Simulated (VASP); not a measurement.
# Si11BN16 (a cell with a defect) in VASP: notebook, part 2 of 3

VASP 6.6.1.

## Step 3: Single point, PBE, collinear spin

The input, INCAR:

```
SYSTEM = Si11BN16
PREC     = Accurate       ! precision mode
ENCUT    = 520            ! plane-wave cutoff, eV
EDIFF    = 1E-6           ! SCF threshold, eV
ISMEAR   = -1             ! smearing method
SIGMA    = 0.01           ! smearing width, eV
LREAL    = .False.        ! projectors in reciprocal space
LASPH    = .True.         ! aspherical terms in the spheres
NELM     = 200            ! most SCF steps
ALGO     = Normal         ! electronic algorithm
ISIF     = 2              ! what is computed and relaxed
LWAVE    = .False.        ! write WAVECAR
LCHARG   = .False.        ! write CHGCAR
ISPIN    = 2              ! spin polarisation
MAGMOM   = 0 0 0 0 0 0 0 0 0 0 0 0.06 0.16 0.01 0.01 0.01 0.04 0.01 0.01 0.06 0.26 0.01 0.02 0.01 0.05 0.01 0.01 -0.01 ! initial moments
LORBIT   = 11             ! projections on sites
NUPDOWN  = 1.0            ! fixed moment
GGA      = PE             ! functional
NBANDS   = 88             ! bands
GGA_COMPAT= .False.
```

The input, KPOINTS:

```
regular mesh
0
Gamma
  1 1 1
  0 0 0
```

The input, POSCAR:

```
Si11BN16
1.0
    7.6633883346      0.0000000000      0.0000000000
   -3.8316941673      6.6366889768      0.0000000000
    0.0000000000      0.0000000000      5.8522779955
Si N B
11 16 1
Direct
    0.2329904487      0.8324100496      0.3815166518
    0.4072410020      0.2312443824      0.1277604418
    0.8277468031      0.5973635802      0.1283693781
    0.1817560899      0.4024441401      0.3800765412
    0.5917659222      0.7690476678      0.3763745826
    0.7750082668      0.1751831720      0.1275567386
    0.2330325955      0.8323910979      0.8709167326
    0.8179335847      0.5909104953      0.6279685958
    0.1817787540      0.4028859682      0.8699419732
    0.5919155911      0.7693754585      0.8752999153
    0.7628955576      0.1745048468      0.6273991673
    0.3319059725      0.6675929101      0.3747067586
    0.6715366262      0.3343207044      0.1318743215
    0.9677314302      0.6694627042      0.3806520640
    0.2971538145      0.9698112000      0.1263783278
    0.6679506348      0.6996655485      0.1260173122
    0.3390428431      0.2965404857      0.3922401738
    0.0396187755      0.3255341275      0.1248981501
    0.7000813178      0.0308770656      0.3765371909
    0.3321254036      0.6678779878      0.8702338542
    0.6477876623      0.3262438546      0.6302284127
    0.9673679416      0.6687111083      0.8753634605
    0.3051737243      0.9850216954      0.6265828678
    0.6703002521      0.7044706346      0.6260739638
    0.3396008823      0.2966422855      0.8618171032
    0.0282303811      0.3297755208      0.6248604871
    0.7003678751      0.0313116817      0.8779914936
    0.4039693924      0.2244362838      0.6269739092
```

Potentials or basis: VASP PAW PBE potentials, release 64 (Si, N, B).

Run with:

```console
$ cat potpaw_PBE.64/Si/POTCAR potpaw_PBE.64/N/POTCAR potpaw_PBE.64/B/POTCAR > POTCAR
$ mpirun -np 1 vasp_gam > vasp.out
```

OUTCAR:

```text
SYSTEM = Si11BN16
   PREC = Accurate
   ENCUT = 520
   EDIFF = 1E-6
   ISMEAR = -1
   LREAL = .False.
   LASPH = .True.
   NELM = 200
   ISIF = 2
   ISPIN = 2
   LORBIT = 11
   NUPDOWN = 1.0
   GGA = PE

 ion  position               nearest neighbor table
   1  0.233  0.832  0.382-  15 1.75  23 1.76  12 1.77  14 1.78   7 2.86   7 2.99   5 3.02   2 3.04
                             3 3.08   4 3.12   8 3.12
   2  0.407  0.231  0.128-  15 1.74  13 1.77  17 1.78  25 1.79   4 3.03   3 3.04   1 3.04   9 3.04
                             7 3.05   6 3.06
   3  0.828  0.597  0.128-  14 1.74  22 1.75  16 1.75  13 1.76   8 2.92   8 2.93   2 3.04   6 3.05
                             5 3.08   1 3.08   7 3.09  10 3.10
   4  0.182  0.402  0.380-  26 1.76  17 1.76  12 1.77  18 1.77   9 2.87   9 2.99   5 2.99   2 3.03
                             6 3.08   1 3.12  11 3.14
   5  0.592  0.769  0.376-  12 1.74  24 1.74  19 1.75  16 1.76  10 2.92  10 2.93   4 2.99   1 3.02
                             8 3.07   6 3.07  11 3.08   3 3.08
   6  0.775  0.175  0.128-  19 1.74  27 1.75  13 1.76  18 1.76  11 2.93  11 2.93   3 3.05   2 3.06
                             5 3.07  10 3.08   4 3.08   9 3.10
   7  0.233  0.832  0.871-  15 1.75  23 1.75  20 1.77  22 1.78   1 2.86   1 2.99  10 3.02   2 3.05
                             3 3.09   8 3.11   9 3.11
   8  0.818  0.591  0.628-  24 1.74  22 1.76  14 1.76  21 1.78   3 2.92   3 2.93  11 3.00  10 3.06
                             5 3.07   7 3.11   1 3.12
   9  0.182  0.403  0.870-  26 1.76  20 1.76  25 1.76  18 1.77   4 2.87   4 2.99  10 2.99   2 3.04
                             6 3.10   7 3.11  11 3.12
  10  0.592  0.769  0.875-  20 1.74  24 1.74  27 1.75  16 1.76   5 2.92   5 2.93   9 2.99   7 3.02
                             8 3.06  11 3.06   6 3.08   3 3.10
  11  0.763  0.175  0.627-  27 1.75  19 1.75  26 1.77  21 1.78   6 2.93   6 2.93   8 3.00  10 3.06
                             5 3.08   9 3.12   4 3.14
  12  0.332  0.668  0.375-   5 1.74   4 1.77   1 1.77
  13  0.672  0.334  0.132-   6 1.76   3 1.76   2 1.77
  14  0.968  0.669  0.381-   3 1.74   8 1.76   1 1.78
  15  0.297  0.970  0.126-   2 1.74   1 1.75   7 1.75
  16  0.668  0.700  0.126-   3 1.75   5 1.76  10 1.76
  17  0.339  0.297  0.392-  28 1.65   4 1.76   2 1.78
[... 8 lines left out ...]
  26  0.028  0.330  0.625-   4 1.76   9 1.76  11 1.77
  27  0.700  0.031  0.878-   6 1.75  10 1.75  11 1.75
  28  0.404  0.224  0.627-  23 1.60  21 1.63  25 1.65  17 1.65

  LATTYP: Found a hexagonal cell.
 ALAT       =     7.6633883346
 C/A-ratio  =     0.7636671587

[... 389 lines left out ...]
 [bands above 75 left out]

------------------------ aborting loop because EDIFF is reached ----------------------------------------

  FORCE on cell =-STRESS in cart. coord.  units (eV):
  Direction    XX          YY          ZZ          XY          YZ          ZX
  --------------------------------------------------------------------------------------
  -------------------------------------------------------------------------------------
  Total      -17.6346304    -15.2583069      1.5694251      0.3074810     -0.0488018     -0.0501993
  in kB      -94.9248014    -82.1333776      8.4480003      1.6551279     -0.2626936     -0.2702160
  external PRESSURE =     -56.2033929 kB  Pullay stress =       0.0000000 kB

 VOLUME and BASIS-vectors are now :
 -----------------------------------------------------------------------------
  energy-cutoff  :      520.00
  volume of cell :      297.64
      direct lattice vectors                 reciprocal lattice vectors
     7.663388335  0.000000000  0.000000000     0.130490581  0.075338772  0.000000000
    -3.831694167  6.636688977  0.000000000     0.000000000  0.150677545  0.000000000
     0.000000000  0.000000000  5.852277995     0.000000000  0.000000000  0.170873633

 POSITION                                       TOTAL-FORCE (eV/Angst)
 -----------------------------------------------------------------------------------
     -1.40404      5.52445      2.23274        -0.278042      0.293312     -0.077470
      2.23479      1.53470      0.74769        -0.924855      0.136961     -0.013436
      4.05443      3.96452      0.75125         0.193139      0.558073     -0.056703
     -0.14918      2.67090      2.22431        -0.056469     -0.540892     -0.097926
      1.58818      5.10393      2.20265         0.591836     -0.186051      0.028902
      5.26794      1.16264      0.74650         0.564950     -0.308972     -0.004426
[... 20 lines left out ...]
      5.24721      0.20781      5.13825        -0.075470      0.602048      0.003604
      2.23580      1.48951      3.66923        -0.691919      0.172618      0.033709
 -----------------------------------------------------------------------------------
    total drift:                               -0.000952     -0.000062      0.000059

  FREE ENERGIE OF THE ION-ELECTRON SYSTEM (eV)
  ---------------------------------------------------
  free  energy   TOTEN  =      -223.1878411696 eV

  energy  without entropy=     -223.1781895200  energy(sigma->0) =     -223.18301534

 total charge

# of ion       s       p       d       tot
------------------------------------------
    1        0.659   0.935   0.000   1.594
    2        0.654   0.929   0.000   1.584
    3        0.660   0.954   0.000   1.614
    4        0.660   0.938   0.000   1.598
    5        0.664   0.959   0.000   1.622
    6        0.661   0.951   0.000   1.612
[... 20 lines left out ...]
   27        1.202   2.741   0.000   3.943
   28        0.601   1.139   0.000   1.740
--------------------------------------------------
tot         27.136  54.791   0.000  81.927

 magnetization (x)

# of ion       s       p       d       tot
------------------------------------------
    1       -0.001  -0.001   0.000  -0.002
    2       -0.001  -0.003   0.000  -0.004
    3       -0.001  -0.002   0.000  -0.002
    4       -0.001  -0.001   0.000  -0.002
    5       -0.000  -0.001   0.000  -0.002
    6       -0.001  -0.001   0.000  -0.002
[... 20 lines left out ...]
   27        0.000   0.012   0.000   0.012
   28       -0.002  -0.007   0.000  -0.010
--------------------------------------------------
tot          0.013   0.689   0.000   0.701
```

OSZICAR:

```text
N       E                     dE             d eps       ncg     rms          rms(c)
DAV:   1     0.110372892482E+04    0.11037E+04   -0.70606E+04   352   0.141E+03
DAV:   2    -0.123647429256E+03   -0.12274E+04   -0.11457E+04   544   0.328E+02
[... 15 lines left out ...]
DAV:  18    -0.223188035132E+03   -0.28326E-03   -0.15876E-03   432   0.928E-02    0.325E-01
DAV:  19    -0.223187802678E+03    0.23245E-03   -0.62635E-04   464   0.570E-02    0.180E-02
DAV:  20    -0.223187841902E+03   -0.39224E-04   -0.48211E-05   416   0.206E-02    0.524E-02
DAV:  21    -0.223187839189E+03    0.27127E-05   -0.16503E-05   368   0.110E-02    0.758E-03
DAV:  22    -0.223187840340E+03   -0.11509E-05   -0.16266E-06   312   0.484E-03    0.430E-03
DAV:  23    -0.223187841170E+03   -0.82935E-06   -0.13194E-06   272   0.282E-03
   1 F= -.22318784E+03 E0= -.22318302E+03  d E =-.965165E-02  mag=     1.0000
```

It took 90 s on 1 thread of Intel Xeon 8259CL, shared host; peak memory 0.49 GiB.

Results:

```
Free energy                                           : -223.1878 eV
Pressure                                              : -5.6 GPa
Largest force                                         : 0.935 eV/Å
Net moment                                            : 1.00 μB per cell
Site moments                                          : Si -0.00; N +0.06, +0.15, +0.01, +0.04, +0.27, +0.02, +0.05 (each value once); B -0.01 μB
Valence electrons inside the program's atomic spheres : Si 1.59, 1.58, 1.61, 1.60, 1.62 (each value once); N 3.92, 3.90, 3.94, 3.93, 3.85, 3.82, 3.89, 3.95 (each value once); B 1.74
```

Forces on the atoms (eV/Å):
```
Si  -0.278  0.293 -0.077
Si  -0.925  0.137 -0.013
Si   0.193  0.558 -0.057
Si  -0.056 -0.541 -0.098
Si   0.592 -0.186  0.029
Si   0.565 -0.309 -0.004
Si  -0.317  0.283  0.136
Si   0.205  0.542  0.011
Si  -0.042 -0.560  0.133
Si   0.615 -0.211  0.030
Si   0.569 -0.304 -0.033
N   -0.116  0.009  0.156
N    0.211  0.020 -0.130
N   -0.338 -0.173 -0.142
N    0.060 -0.607 -0.038
N   -0.388  0.291 -0.013
N    0.323 -0.223 -0.493
N    0.247  0.078  0.037
N   -0.055  0.615 -0.026
N   -0.111 -0.012  0.120
N    0.048  0.000 -0.103
N   -0.319 -0.160  0.072
N    0.136 -0.579 -0.052
N   -0.402  0.344  0.004
N    0.295 -0.211  0.431
N    0.056  0.132  0.083
N   -0.075  0.602  0.004
B   -0.692  0.173  0.034
```

Caveat: the k points lie up to 1.07 Å⁻¹ apart, too coarse for converged energies, forces and pressures; the total moment is fixed, so each spin has its own Fermi level and the state may be an excited one.

[end of part 2 of 3]
